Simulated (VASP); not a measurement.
## W (Tungsten): electronic free energy of the static lattice less the lowest against volume, fitted and tested on a withheld row

System: W (Tungsten), 1 W in the cell, space group Im-3m. From the study “W (Tungsten): structure and properties in VASP”.

Method: LDA; plane waves and PAW (W) (VASP 6.6.1). Settings shared by all rows: PAW datasets (W), PAW release LDA 64, 10×10×10 k-mesh, ENCUT 400 eV, ISMEAR 1, SIGMA 0.2 eV. The k-sampling is coarse for a metal, so the Fermi level, pressures and the shape of the cell carry errors. All values are for a static lattice at zero temperature.

Each row is one run; the cell is scaled evenly and the fractional positions agree within 0.0002.

Results; the value marked ? is withheld:

```tsv
volume (Å³/atom)	electronic free energy of the static lattice less the lowest (meV/atom)
14.416	68.11
14.723	29.35
15.029	7.20
15.336	0.00
15.643	6.19
15.95	?
16.256	53.52
```

Q: Fit the rows given and predict the electronic free energy of the static lattice less the lowest at volume = 15.95 Å³/atom.

**Law.** Energy against volume follows the Birch–Murnaghan form, which is a polynomial in the Eulerian strain: third order, a cubic in t = (V/15.336)^(−2/3) − 1. In symbols, E = c0 + c1 t + c2 t² + c3 t³, with electronic free energy of the static lattice less the lowest in meV/atom.

**Fit.** Least squares on 6 rows gives c0 = -0.012019, c1 = 21.0951, c2 = 37672.8 and c3 = 6053.68.

```tsv
volume (Å³/atom)	t	computed	fit	computed − fit
14.416	0.042105	68.11	68.116	-0.006
14.723	0.027568	29.35	29.327	0.023
15.029	0.013572	7.20	7.229	-0.029
15.336	0	0.00	-0.012	0.012
15.643	-0.013127	6.19	6.189	0.001
16.256	-0.038095	53.52	53.521	-0.001
```

The slope vanishes at t = -2.80e-4, so the minimum lies at V = 15.336 × (1 + t)^(−3/2) = 15.34 Å³/atom. There B = V d²E/dV² = (4/9)(1 + t)² (d²E/dt²) / V = 349 GPa.

**Prediction.** At volume = 15.95 Å³/atom, t = -0.025831, so the law predicts 24.476 meV/atom. The computed value is 24.44 meV/atom, 0.036 below the prediction. The row lies between fitted rows, so this is an interpolation. The miss is 2.2 times the rms residual of the fit, 0.016.

Measured cost of this study's runs, whether or not they are used above (VASP, SCF, LDA, W, 1 atom, k-mesh 10×10×10, cutoff 400 eV): 7 runs, 1.6 to 2.2 s each, on 2 MPI ranks of Intel Xeon 6975P-C (Granite Rapids), shared host.

[Lines on the potential files, build, host, timing and source positions are cut from VASP's logs without a mark.]

[Logs are printed without paths, hosts, clocks, repeated set-up lines and the standing remarks that a program may print on its own settings, such as how far it seeks lower states.]

[Hosts, paths, dates, database ids (printed as entryN), source tags and the programs' standing remarks are cut or masked in the printed files.]

[A measured line is paired with the nearest computed mode of its activity, which favours agreement.]

[In band tables of VASP the shares of atoms and orbitals are scaled to a sum of 1 inside the atoms' spheres.]
